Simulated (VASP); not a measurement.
# Ba3PbO (Pm-3m) in VASP: a series of runs

One crystal, Ba3PbO, is run at these levels: PBEsol; tasks: single point, relaxation of cell and atoms.

All numbers are computed with VASP 6.6.1; they aren't measurements. Logs are shortened: lines on timing, memory, paths and dates and some standing lists are left out, and cuts for length are marked.

## Step 1: The structure

It takes space group Pm-3m (No. 221, cubic). Conventional cell: a = 5.406 Å, b = 5.406 Å, c = 5.406 Å, α = 90.00°, β = 90.00°, γ = 90.00°. Ba (site symmetry 4/mmm) is surrounded by 2 O at 2.70 Å. Pb (site symmetry m-3m) has 12 Ba at 3.82 Å as nearest neighbours. Around O (site symmetry m-3m) lie 6 Ba at 2.70 Å.

## Step 2: Single point, PBEsol

Contents of INCAR:

```
  PREC = Accurate
  ENCUT = 520
  EDIFF = 1E-6
  ISMEAR = 1
  SIGMA = 0.02
  LREAL = F
  LASPH = T
  NELM = 60
  ALGO = Normal
  ISIF = 2
  LWAVE = F
  LCHARG = T
  GGA = PS
  LELF = T
  LVHAR = T
  NBANDS = 33
```

Contents of KPOINTS:

```
Automatic mesh
0
Gamma
  3 3 3
```

Contents of POSCAR:

```
Ba3PbO
1.0
    5.4057427350      0.0000000000      0.0000000000
    0.0000000000      5.4057427350      0.0000000000
    0.0000000000      0.0000000000      5.4057427350
Ba Pb O
3 1 1
Direct
    0.0000000000      0.5000000000      0.5000000000
    0.5000000000      0.0000000000      0.5000000000
    0.5000000000      0.5000000000      0.0000000000
    0.0000000000      0.0000000000      0.0000000000
    0.5000000000      0.5000000000      0.5000000000
```

Potentials or basis: VASP PAW PBE potentials, release 64 (Ba_sv, Pb_d, O).

Command:

```bash
> cat potpaw_PBE.64/Ba_sv/POTCAR potpaw_PBE.64/Pb_d/POTCAR potpaw_PBE.64/O/POTCAR > POTCAR
> mpirun -np 1 vasp_std > vasp.out
```

OUTCAR:

```text
PREC = Accurate
   ENCUT = 520
   EDIFF = 1E-6
   ISMEAR = 1
   LREAL = F
   LASPH = T
   NELM = 60
   ISIF = 2
   GGA = PS

 ion  position               nearest neighbor table
   1  0.000  0.500  0.500-   5 2.70   5 2.70   4 3.82   2 3.82   3 3.82   4 3.82   2 3.82   4 3.82
                             4 3.82   2 3.82   3 3.82   3 3.82   3 3.82   2 3.82
   2  0.500  0.000  0.500-   5 2.70   5 2.70   4 3.82   1 3.82   3 3.82   4 3.82   1 3.82   3 3.82
                             3 3.82   3 3.82   1 3.82   4 3.82   4 3.82   1 3.82
   3  0.500  0.500  0.000-   5 2.70   5 2.70   4 3.82   1 3.82   1 3.82   2 3.82   2 3.82   2 3.82
                             4 3.82   2 3.82   1 3.82   4 3.82   1 3.82   4 3.82
   4  0.000  0.000  0.000-   1 3.82   2 3.82   3 3.82   1 3.82   2 3.82   1 3.82   3 3.82   1 3.82
                             2 3.82   3 3.82   2 3.82   3 3.82
   5  0.500  0.500  0.500-   1 2.70   2 2.70   3 2.70   3 2.70   2 2.70   1 2.70

  LATTYP: Found a simple cubic cell.
 ALAT       =     5.4057427350

  Lattice vectors:

 A1 = (   5.4057427350,   0.0000000000,   0.0000000000)
 A2 = (   0.0000000000,   5.4057427350,   0.0000000000)
 A3 = (   0.0000000000,   0.0000000000,   5.4057427350)

Analysis of symmetry for initial positions (statically):
=====================================================================
 Subroutine PRICEL returns:
 Original cell was already a primitive cell.

 Routine SETGRP: Setting up the symmetry group for a
 simple cubic supercell.

 Subroutine GETGRP returns: Found 48 space group operations
 (whereof 48 operations were pure point group operations)
 out of a pool of 48 trial point group operations.

The static configuration has the point symmetry O_h .

Analysis of symmetry for dynamics (positions and initial velocities):
=====================================================================
 Subroutine PRICEL returns:
 Original cell was already a primitive cell.

 Routine SETGRP: Setting up the symmetry group for a
 simple cubic supercell.

 Subroutine GETGRP returns: Found 48 space group operations
 (whereof 48 operations were pure point group operations)
 out of a pool of 48 trial point group operations.

The dynamic configuration has the point symmetry O_h .

 Subroutine INISYM returns: Found 48 space group operations
 (whereof 48 operations are pure point group operations),
 and found     1 'primitive' translations

----------------------------------------------------------------------------------------

                                     Primitive cell

  volume of cell :     157.9669

  direct lattice vectors                    reciprocal lattice vectors
     5.405742735  0.000000000  0.000000000     0.184988456  0.000000000  0.000000000
     0.000000000  5.405742735  0.000000000     0.000000000  0.184988456  0.000000000
     0.000000000  0.000000000  5.405742735     0.000000000  0.000000000  0.184988456

  length of vectors
     5.405742735  5.405742735  5.405742735     0.184988456  0.184988456  0.184988456

  position of ions in fractional coordinates (direct lattice)
     0.000000000  0.500000000  0.500000000
     0.500000000  0.000000000  0.500000000
     0.500000000  0.500000000  0.000000000
     0.000000000  0.000000000  0.000000000
     0.500000000  0.500000000  0.500000000

  ion indices of the primitive-cell ions
   primitive index   ion index
                 1           1
                 2           2
                 3           3
                 4           4
                 5           5

----------------------------------------------------------------------------------------

 KPOINTS: Automatic mesh

Automatic generation of k-mesh.
 Grid dimensions read from file:
 generate k-points for:    3    3    3

 Generating k-lattice:

  Cartesian coordinates                     Fractional coordinates (reciprocal lattice)
     0.061662819  0.000000000  0.000000000     0.333333333  0.000000000  0.000000000
     0.000000000  0.061662819  0.000000000     0.000000000  0.333333333  0.000000000
     0.000000000  0.000000000  0.061662819     0.000000000  0.000000000  0.333333333

  Length of vectors
     0.061662819  0.061662819  0.061662819

  Shift w.r.t. Gamma in fractional coordinates (k-lattice)
     0.000000000  0.000000000  0.000000000

 Subroutine IBZKPT returns following result:
 ===========================================

 Found      4 irreducible k-points:

 Following reciprocal coordinates:
            Coordinates               Weight
  0.000000  0.000000  0.000000      1.000000
  0.333333  0.000000  0.000000      6.000000
  0.333333  0.333333  0.000000     12.000000
  0.333333  0.333333  0.333333      8.000000
   k-points           NKPTS =      4   k-points in BZ     NKDIM =      4   number of bands    NBANDS=     33
   number of dos      NEDOS =    301   number of ions     NIONS =      5
   total plane-waves  NPLWV =  64000
   dimension x,y,z NGX =    40 NGY =   40 NGZ =   40
   dimension x,y,z NGXF=    80 NGYF=   80 NGZF=   80
   ions per type =               3   1   1
   NGX,Y,Z   is equivalent  to a cutoff of  12.30, 12.30, 12.30 a.u.
   NGXF,Y,Z  is equivalent  to a cutoff of  24.60, 24.60, 24.60 a.u.
 SYSTEM =  unknown system
   PREC   = accura    normal or accurate (medium, high low for compatibility)
   ISTART =      0    job   : 0-new  1-cont  2-samecut
   ICHARG =      2    charge: 1-file 2-atom 10-const
   ISPIN  =      1    spin polarized calculation?
   LNONCOLLINEAR =      F non collinear calculations
   LSORBIT =      F    spin-orbit coupling
   LASPH  =      T    aspherical Exc in radial PAW
   ENCUT  =  520.0 eV  38.22 Ry    6.18 a.u.  10.05 10.05 10.05*2*pi/ulx,y,z
   NELM   =     60;   NELMIN=  2; NELMDL= -5     # of ELM steps
   EDIFF  = 0.1E-05   stopping-criterion for ELM
   LREAL  =      F    real-space projection
   EDIFFG = 0.1E-04   stopping-criterion for IOM
   NSW    =      0    number of steps for IOM
   IBRION =     -1    ionic relax: 0-MD 1-quasi-New 2-CG
   NFREE  =      0    steps in history (QN), initial steepest desc. (CG)
   ISIF   =      2    stress and relaxation
   ISYM   =      2    0-nonsym 1-usesym 2-fastsym
   POTIM  = 0.5000    time-step for ionic-motion
   TEBEG  =    0.0;   TEEND  =   0.0 temperature during run
   PSTRESS=    0.0 pullay stress
   NELECT =      50.0000    total number of electrons
   NUPDOWN=      -1.0000    fix difference up-down
   EMIN   =  10.00;   EMAX   =-10.00  energy-range for DOS
   EFERMI =   0.00;   METHOD = LEGACY
   ISMEAR =     1;   SIGMA  =   0.02  broadening in eV -4-tet -1-fermi 0-gaus
   EFERMI_NEDOS =   21; number of points for ismear=-14 and -15
   IALGO  =     38    algorithm
   IMIX   =      4    mixing-type and parameters
     AMIX     =   0.40;   BMIX     =  1.00
     AMIX_MAG =   1.60;   BMIX_MAG =  1.00
  volume/ion in A,a.u.               =      31.59       213.20
  Fermi-wavevector in a.u.,A,eV,Ry     =   1.115688  2.108345 16.935986  1.244760
  Thomas-Fermi vector in A             =   2.252295
   LORBIT       =      0    0 simple, 1 ext, 2 COOP (PROOUT), +10 PAW based schemes
   GGA     = PS    functional components
   LHFCALC =     F    Hartree Fock is set to
   AEXX    =    0.0000 exact exchange contribution
   IVDW    =     0    specifies the selected vdW correction
   LEPSILON=     F    determine dielectric tensor
   LRPA    =     F    only Hartree local field effects (RPA)
 non-spin polarized calculation
 Methfessel and Paxton  Order N= 1 SIGMA  =   0.02
  energy-cutoff  :      520.00
  volume of cell :      157.97
 maximum number of plane-waves:      4337
   NGX = 21   NGY = 21   NGZ = 21

 number of electron      49.9999997 magnetization

 Free energy of the ion-electron system (eV)
  ---------------------------------------------------
  ext. energy  EPLUGINS =         0.00000000
  ---------------------------------------------------
  free energy    TOTEN  =       -22.58893536 eV

  energy without entropy =      -22.58838224  energy(sigma->0) =      -22.58875099

 E-fermi :   3.9511     XC(G=0):  -9.4069

 val. band max:        3.6750437152   @ k =   0.0000   0.0000   0.0000
 cond. band min:       3.9551354796   @ k =   0.0000   0.0000   0.0000
 fundamental gap:      0.2800917644
 Fermi energy:         3.9511074557

 k-point     1 :       0.0000    0.0000    0.0000
  band No.  band energies     occupation
      1     -24.4551      2.00000
      2     -24.1584      2.00000
      3     -24.1584      2.00000
      4     -13.7379      2.00000
      5     -11.9553      2.00000
      6     -11.9553      2.00000
      7     -11.9553      2.00000
      8     -11.9441      2.00000
      9     -11.9441      2.00000
     10     -10.2679      2.00000
     11     -10.2679      2.00000
     12     -10.2679      2.00000
     13      -9.4086      2.00000
     14      -9.4086      2.00000
     15      -9.4086      2.00000
     16      -9.0458      2.00000
     17      -9.0458      2.00000
     18      -9.0458      2.00000
     19      -4.0654      2.00000
     20       1.3304      2.00000
     21       1.3304      2.00000
     22       1.3304      2.00000
     23       3.6750      2.00000
     24       3.6750      2.00000
     25       3.9551      0.66667
     26       3.9551      0.66667
     27       3.9551      0.66667
     28       4.4709      0.00000
     29       4.4709      0.00000
     30       4.4709      0.00000
     31       5.0583      0.00000
     32       7.2739      0.00000
     33       7.5285      0.00000

 k-point     2 :       0.3333    0.0000    0.0000
  band No.  band energies     occupation
      1     -24.3928      2.00000
      2     -24.2186      2.00000
      3     -24.1575      2.00000
      4     -13.9400      2.00000
      5     -11.9666      2.00000
      6     -11.9666      2.00000
      7     -11.9551      2.00000
      8     -11.9518      2.00000
      9     -11.9408      2.00000
     10     -10.1122      2.00000
     11     -10.1122      2.00000
     12      -9.8766      2.00000
     13      -9.4937      2.00000
     14      -9.4937      2.00000
     15      -9.4305      2.00000
     16      -9.1337      2.00000
     17      -9.1337      2.00000
     18      -9.0499      2.00000
     19      -3.7289      2.00000
     20       0.2534      2.00000
     21       1.2377      2.00000
     22       1.2377      2.00000
     23       2.0058      2.00000
     24       3.3815      2.00000
     25       3.3815      2.00000
     26       4.2314     -0.00000
     27       4.6180      0.00000
     28       5.0802      0.00000
     29       5.7744      0.00000
     30       5.7744      0.00000
     31       6.5767      0.00000
     32       6.9215      0.00000
     33       7.7323      0.00000

 k-point     3 :       0.3333    0.3333    0.0000
  band No.  band energies     occupation
      1     -24.3394      2.00000
      2     -24.2281      2.00000
      3     -24.1963      2.00000
      4     -14.1405      2.00000
      5     -11.9657      2.00000
      6     -11.9648      2.00000
      7     -11.9613      2.00000
      8     -11.9495      2.00000
      9     -11.9421      2.00000
     10     -10.0273      2.00000
     11      -9.9454      2.00000
     12      -9.7065      2.00000
     13      -9.6266      2.00000
     14      -9.4936      2.00000
     15      -9.3179      2.00000
     16      -9.1852      2.00000
     17      -9.0916      2.00000
     18      -9.0213      2.00000
     19      -3.6165      2.00000
     20       0.0923      2.00000
     21       0.1590      2.00000
     22       1.1385      2.00000
     23       2.3305      2.00000
     24       2.7479      2.00000
     25       2.9215      2.00000
     26       4.8867      0.00000
     27       5.3679      0.00000
     28       5.4271      0.00000
     29       5.8264      0.00000
     30       6.6357      0.00000
     31       7.3005      0.00000
     32       7.4458      0.00000
     33       7.6023      0.00000

 k-point     4 :       0.3333    0.3333    0.3333
  band No.  band energies     occupation
      1     -24.3023      2.00000
      2     -24.2270      2.00000
      3     -24.2270      2.00000
      4     -14.3392      2.00000
      5     -11.9610      2.00000
      6     -11.9602      2.00000
      7     -11.9602      2.00000
      8     -11.9421      2.00000
      9     -11.9421      2.00000
     10     -10.0280      2.00000
     11      -9.9547      2.00000
     12      -9.9547      2.00000
     13      -9.3160      2.00000
     14      -9.3160      2.00000
     15      -9.1693      2.00000
     16      -9.1176      2.00000
     17      -9.0259      2.00000
     18      -9.0259      2.00000
     19      -3.7170      2.00000
     20      -0.0759      2.00000
     21       0.0230      2.00000
     22       0.0230      2.00000
     23       2.4493      2.00000
     24       3.3513      2.00000
     25       3.3513      2.00000
     26       5.2718      0.00000
     27       5.2718      0.00000
     28       5.4676      0.00000
     29       5.9932      0.00000
     30       5.9932      0.00000
     31       6.5531      0.00000
     32       6.8547      0.00000
     33       7.9970      0.00000

------------------------ aborting loop because EDIFF is reached ----------------------------------------

  FORCE on cell =-STRESS in cart. coord.  units (eV):
  Direction    XX          YY          ZZ          XY          YZ          ZX
  --------------------------------------------------------------------------------------
  -------------------------------------------------------------------------------------
  Total        0.9314060      0.9314060      0.9314060      0.0000000      0.0000000     -0.0000000
  in kB        9.4467732      9.4467732      9.4467732      0.0000000      0.0000000     -0.0000000
  external PRESSURE =       9.4467732 kB  Pullay stress =       0.0000000 kB

 VOLUME and BASIS-vectors are now :
 -----------------------------------------------------------------------------
  energy-cutoff  :      520.00
  volume of cell :      157.97
      direct lattice vectors                 reciprocal lattice vectors
     5.405742735  0.000000000  0.000000000     0.184988456  0.000000000  0.000000000
     0.000000000  5.405742735  0.000000000     0.000000000  0.184988456  0.000000000
     0.000000000  0.000000000  5.405742735     0.000000000  0.000000000  0.184988456

 POSITION                                       TOTAL-FORCE (eV/Angst)
 -----------------------------------------------------------------------------------
      0.00000      2.70287      2.70287         0.000000      0.000000      0.000000
      2.70287      0.00000      2.70287         0.000000      0.000000      0.000000
      2.70287      2.70287      0.00000         0.000000      0.000000      0.000000
      0.00000      0.00000      0.00000         0.000000      0.000000      0.000000
      2.70287      2.70287      2.70287         0.000000      0.000000      0.000000
 -----------------------------------------------------------------------------------
    total drift:                                0.000000      0.000000     -0.000000

  FREE ENERGIE OF THE ION-ELECTRON SYSTEM (eV)
  ---------------------------------------------------
  free  energy   TOTEN  =       -22.5889353626 eV

  energy  without entropy=      -22.5883822381  energy(sigma->0) =      -22.58875099
```

It took 17 s on 1 thread of Intel Xeon 6975P-C (Granite Rapids), shared host; peak memory 0.25 GiB.

What came out:

| Property | Result |
| --- | --- |
| Free energy | -22.5889 eV |
| Pressure | 0.9 GPa |
| Band gap on the k mesh | none (metal or under the smearing width) |

Levels at points of the mesh, in eV from the Fermi level:
```csv
k point,band 22,band 23,band 24,band 25,band 26,band 27,band 28,band 29
"(0.00, 0.00, 0.00)",-2.62,-0.28,-0.28,0.00,0.00,0.00,0.52,0.52
```

Caveat: the k mesh is coarse (spacing up to 0.39 Å⁻¹), so the values aren't converged; the PAW data sets were made with another functional, which shifts forces and pressure a little. The run has no spin-orbit coupling, so splittings on Ba, Pb are missing.

## Step 3: Relaxation of cell and atoms, PBEsol

This run uses another cell than the first one, of 32.54 Å³/atom, 1.030 times its volume.

Contents of INCAR:

```
PREC = Accurate ; ENCUT = 600
EDIFF = 1E-6 ; ISMEAR = 1
SIGMA = 0.02 ; LREAL = F
LASPH = T ; NELM = 60
ALGO = Normal ; ISIF = 3
LWAVE = F ; LCHARG = F
GGA = PS ; IBRION = 2
NSW = 80 ; EDIFFG = -0.01
```

Contents of KPOINTS:

```
regular mesh
0
Gamma
  3 3 3
```

Changes to POSCAR since step 2:

```diff
@@ -2,5 +2,5 @@
 1.0
-    5.4057427350      0.0000000000      0.0000000000
-    0.0000000000      5.4057427350      0.0000000000
-    0.0000000000      0.0000000000      5.4057427350
+    5.4590000000      0.0000000000      0.0000000000
+    0.0000000000      5.4590000000      0.0000000000
+    0.0000000000      0.0000000000      5.4590000000
 Ba Pb O
```

Potentials or basis: VASP PAW PBE potentials, release 64 (Ba_sv, Pb_d, O).

Command:

```bash
> cat potpaw_PBE.64/Ba_sv/POTCAR potpaw_PBE.64/Pb_d/POTCAR potpaw_PBE.64/O/POTCAR > POTCAR
> mpirun -np 1 vasp_std > vasp.out
```

It took 46 s on 1 thread of Intel Xeon 6975P-C (Granite Rapids), shared host; peak memory 0.34 GiB.

It converged, with:

```yaml
Free_energy: -22.6017 eV
Relaxed_volume: 32.30 Å³/atom
Relaxed_cell: a = 5.446 Å, b = 5.446 Å, c = 5.446 Å, α = 90.00°, β = 90.00°, γ = 90.00°
Space_group_after_relaxing_to_0.05_Å: Pm-3m (No. 221)
Energy_gained_by_relaxing: 0.2 meV/atom
Ionic_steps: 3
Pressure_after_relaxing: 0.0 GPa
Band_gap_on_the_k_mesh: none (metal or under the smearing width)
```

The path:
| step | energy change (eV) | largest force (eV/Å) | pressure (GPa) | volume (Å³) |
| --- | --- | --- | --- | --- |
| 1 | 0.0000 | 0.0000 | -0.29 | 162.68 |
| 2 | -0.0011 | 0.0000 | 0.05 | 161.28 |
| 3 | -0.0011 | 0.0000 | 0.02 | 161.49 |

Final structure:
```yaml
crystal:
  lattice:
    - [5.44565, 0.00000, 0.00000]
    - [0.00000, 5.44565, 0.00000]
    - [0.00000, 0.00000, 5.44565]
  atoms:
    - { symbol: Ba, position: [0.00000, 0.50000, 0.50000] }
    - { symbol: Ba, position: [0.50000, 0.00000, 0.50000] }
    - { symbol: Ba, position: [0.50000, 0.50000, 0.00000] }
    - { symbol: Pb, position: [0.00000, 0.00000, 0.00000] }
    - { symbol: O, position: [0.50000, 0.50000, 0.50000] }
```

Levels at points of the mesh, in eV from the Fermi level:
| k point | band 23 | band 24 | band 25 | band 26 | band 27 | band 28 |
| --- | --- | --- | --- | --- | --- | --- |
| (0.00, 0.00, 0.00) | -0.29 | -0.29 | 0.00 | 0.00 | 0.00 | 0.46 |

Caveat: the k mesh is coarse (spacing up to 0.38 Å⁻¹), so the values aren't converged; the PAW data sets were made with another functional, which shifts forces and pressure a little. Spin-orbit coupling is left out, which matters for the levels of Ba, Pb.
